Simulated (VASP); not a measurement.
# CaSi2: how cutoff and mesh change the relaxed cell, part 2 of 2

Aim: test the relaxed volume of CaSi2 against cutoff and mesh. The starting structure is a computed structure from the Materials Project.

VASP 6.6.1.

Results so far: reference 21.92 Å³ an atom; a cutoff of 270 eV 21.87 Å³ an atom; a 6×6×6 mesh 21.95 Å³ an atom.

**5. Relaxation with a cutoff of 600 eV**

Level of this step: PBEsol; plane waves and PAW (Ca_sv, Si) (VASP).

Against step 2 the input has ENCUT = 600.

Input file INCAR:

```
SYSTEM = CaSi2
PREC = Accurate
ENCUT = 600
EDIFF = 1E-06
NELM = 100
ISMEAR = 1
SIGMA = 0.15
LREAL = .FALSE.
ALGO = Normal
GGA = PS
NBANDS = 15
LORBIT = 11
LWAVE = .FALSE.
LCHARG = .FALSE.
KPAR = 2
IBRION = 2
NSW = 50
ISIF = 3
EDIFFG = -0.01
```

Input file POSCAR:

```
CaSi2
1.0
    1.9191307342      1.1080106460      5.2785132902
   -1.9191307342      1.1080106460      5.2785132902
    0.0000000000     -2.2160212920      5.2785132902
Ca Si
1 2
Direct
    0.0000000000      0.0000000000      0.0000000000
    0.1968395500      0.1968395500      0.1968395500
    0.8031604500      0.8031604500      0.8031604500
```

Input file KPOINTS:

```
Automatic mesh
0
Gamma
12 12 12
0 0 0
```

PAW data sets: Ca_sv and Si (PBE family, release 64).

Started as:

```console
> mpirun -np 2 vasp_std
```

The log of the run:

```text
[... set-up lines as in an earlier step ...]
 entering main loop
       N       E                     dE             d eps       ncg     rms          rms(c)
DAV:   1     0.999518071314E+02    0.99952E+02   -0.87242E+03  5670   0.120E+03
DAV:   2    -0.111495384620E+02   -0.11110E+03   -0.10786E+03  6811   0.259E+02
DAV:   3    -0.149635228590E+02   -0.38140E+01   -0.37827E+01  9658   0.428E+01
DAV:   4    -0.150914858336E+02   -0.12796E+00   -0.12785E+00  7774   0.645E+00
[...]
DAV:  10    -0.148641123167E+02   -0.41779E-04   -0.23884E-04  7624   0.804E-02    0.166E-02
DAV:  11    -0.148641081894E+02    0.41274E-05   -0.21262E-05  8132   0.352E-02    0.151E-02
DAV:  12    -0.148641086028E+02   -0.41344E-06   -0.11406E-06  4914   0.688E-03
   1 F= -.14864109E+02 E0= -.14863982E+02  d E =-.148641E+02
[...]
2 F= -.14870664E+02 E0= -.14870520E+02  d E =-.655524E-02
[...]
3 F= -.14871026E+02 E0= -.14870886E+02  d E =-.691732E-02
[...]
4 F= -.14871949E+02 E0= -.14871859E+02  d E =-.922750E-03
[...]
5 F= -.14872097E+02 E0= -.14872040E+02  d E =-.107143E-02
[...]
reached required accuracy - stopping structural energy minimisation
```

Wall time 9 min (2 MPI ranks of AMD EPYC 9R14 (Zen 4), shared host); peak memory 0.98 GiB; 18 min of CPU time.

OUTCAR, selected parts (step 5):

```text
  Total        0.0143961      0.0143961     -0.0214113      0.0000000      0.0000000      0.0000000
  in kB        0.3506501      0.3506501     -0.5215222      0.0000000      0.0000000      0.0000000
  external PRESSURE =       0.0599260 kB  Pullay stress =       0.0000000 kB

 POSITION                                       TOTAL-FORCE (eV/Angst)
 -----------------------------------------------------------------------------------
      0.00000      0.00000      0.00000         0.000000     -0.000000     -0.000000
      0.00000      0.00000      3.10100         0.000000      0.000000     -0.002316
      0.00000      0.00000     12.58866         0.000000     -0.000000      0.002316
 -----------------------------------------------------------------------------------
    total drift:                                0.000000      0.000000      0.000000

  FREE ENERGIE OF THE ION-ELECTRON SYSTEM (eV)
  ---------------------------------------------------
  free  energy   TOTEN  =       -14.8720973576 eV

  energy  without entropy=      -14.8719258959  energy(sigma->0) =      -14.87204020

[... 2 parts as in an earlier step ...]

[... 2 further parts left out ...]
[key lines of the parts left out:]
E-fermi :   5.3215
```

With a cutoff of 600 eV the cell ends at 21.926 Å³ an atom, +0.03 % from the reference.

**6. Relaxation with a 16×16×16 mesh**

Against step 2 the input has a 16×16×16 mesh.

Edit INCAR of step 5 so:

```diff
@@ -2,3 +2,3 @@
 PREC = Accurate
-ENCUT = 600
+ENCUT = 450
 EDIFF = 1E-06
```

POSCAR is that of step 5.

Input file KPOINTS:

```
Automatic mesh
0
Gamma
16 16 16
0 0 0
```

Started as:

```console
> mpirun -np 2 vasp_std
```

The log of the run:

```text
[... set-up lines as in an earlier step ...]
 entering main loop
       N       E                     dE             d eps       ncg     rms          rms(c)
DAV:   1     0.846028881758E+02    0.84603E+02   -0.74902E+03 12510   0.960E+02
DAV:   2    -0.118851056859E+02   -0.96488E+02   -0.93636E+02 15282   0.231E+02
DAV:   3    -0.149953359628E+02   -0.31102E+01   -0.30670E+01 21141   0.378E+01
DAV:   4    -0.150908109919E+02   -0.95475E-01   -0.95410E-01 16613   0.563E+00
[...]
DAV:  10    -0.148631701602E+02   -0.42145E-04   -0.21840E-04 16813   0.764E-02    0.171E-02
DAV:  11    -0.148631658293E+02    0.43309E-05   -0.20079E-05 17893   0.342E-02    0.152E-02
DAV:  12    -0.148631662968E+02   -0.46749E-06   -0.11171E-06 10611   0.683E-03
   1 F= -.14863166E+02 E0= -.14863146E+02  d E =-.148632E+02
[...]
2 F= -.14869970E+02 E0= -.14869941E+02  d E =-.680348E-02
[...]
3 F= -.14870318E+02 E0= -.14870291E+02  d E =-.715139E-02
[...]
4 F= -.14871273E+02 E0= -.14871244E+02  d E =-.954959E-03
[...]
5 F= -.14871409E+02 E0= -.14871384E+02  d E =-.109133E-02
[...]
6 F= -.14871425E+02 E0= -.14871398E+02  d E =-.155915E-04
 trial-energy change:   -0.000016  1 .order   -0.000016   -0.000028   -0.000005
 step:   1.3000(harm=  1.3000)  dis= 0.00002  next Energy=   -14.871426 (dE=-0.169E-04)
 reached required accuracy - stopping structural energy minimisation
```

The job ended after 13 min (2 MPI ranks; peak memory 0.97 GiB).

OUTCAR, selected parts (step 6):

```text
  Total        0.0017758      0.0017758     -0.0070572      0.0000000     -0.0000000      0.0000000
  in kB        0.0432633      0.0432633     -0.1719344      0.0000000     -0.0000000      0.0000000
  external PRESSURE =      -0.0284693 kB  Pullay stress =       0.0000000 kB

 POSITION                                       TOTAL-FORCE (eV/Angst)
 -----------------------------------------------------------------------------------
     -0.00000     -0.00000      0.00000         0.000000      0.000000      0.000000
     -0.00000      0.00000      3.10107         0.000000      0.000000     -0.000446
     -0.00000      0.00000     12.58754        -0.000000     -0.000000      0.000446
 -----------------------------------------------------------------------------------
    total drift:                                0.000000      0.000000      0.000000

  FREE ENERGIE OF THE ION-ELECTRON SYSTEM (eV)
  ---------------------------------------------------
  free  energy   TOTEN  =       -14.8714246065 eV

  energy  without entropy=      -14.8713445655  energy(sigma->0) =      -14.87139793

[... 1 part as in an earlier step ...]

[... 3 further parts left out ...]
[key lines of the parts left out:]
E-fermi :   5.3276
```

With a 16×16×16 mesh the cell ends at 21.921 Å³ an atom, +0.01 % from the reference.

**7. All runs side by side**

```
               run  volume (Å³/atom)  change (%)  pressure left (GPa)  core minutes
         reference            21.919           -                 0.01           8.6
a cutoff of 270 eV            21.868       -0.23                 0.01          4.67
      a 6×6×6 mesh            21.948        0.13                  0.0          2.33
a cutoff of 600 eV            21.926        0.03                 0.01          17.9
   a 16×16×16 mesh            21.921        0.01                  0.0          25.1
```

Core minutes are wall time times ranks, summed over the relaxations behind a row (those for a bulk modulus apart), on shared hosts.

**8. Outcome**

| Item | Value |
| --- | --- |
| volume of the reference | 21.92 Å³/atom |
| volume against the reference, a cutoff of 270 eV | -0.23 % |
| volume against the reference, a 6×6×6 mesh | +0.13 % |
| volume against the reference, a cutoff of 600 eV | +0.03 % |
| volume against the reference, a 16×16×16 mesh | +0.01 % |

In words: The volume moves most with a cutoff of 270 eV: -0.23 % against the reference (450 eV, 12×12×12 mesh). On finer settings it changes by +0.03 % with a cutoff of 600 eV and +0.01 % with a 16×16×16 mesh. The axes move most with a 6×6×6 mesh: a by +0.2 % and c by -0.3 %, which partly cancels in the volume. A cell that shrinks at the lower cutoff is the usual mark of Pulay stress, the error that a plane-wave basis makes when it is kept while the volume changes. Further runs on this material are not shown.

[Lines on the potential files, build, host, timing and source positions are cut from VASP's logs without a mark.]

[Logs are printed without paths, hosts, clocks, repeated set-up lines and the standing remarks that a program may print on its own settings, such as how far it seeks lower states.]

[Hosts, paths, dates, database ids (printed as entryN), source tags and the programs' standing remarks are cut or masked in the printed files.]
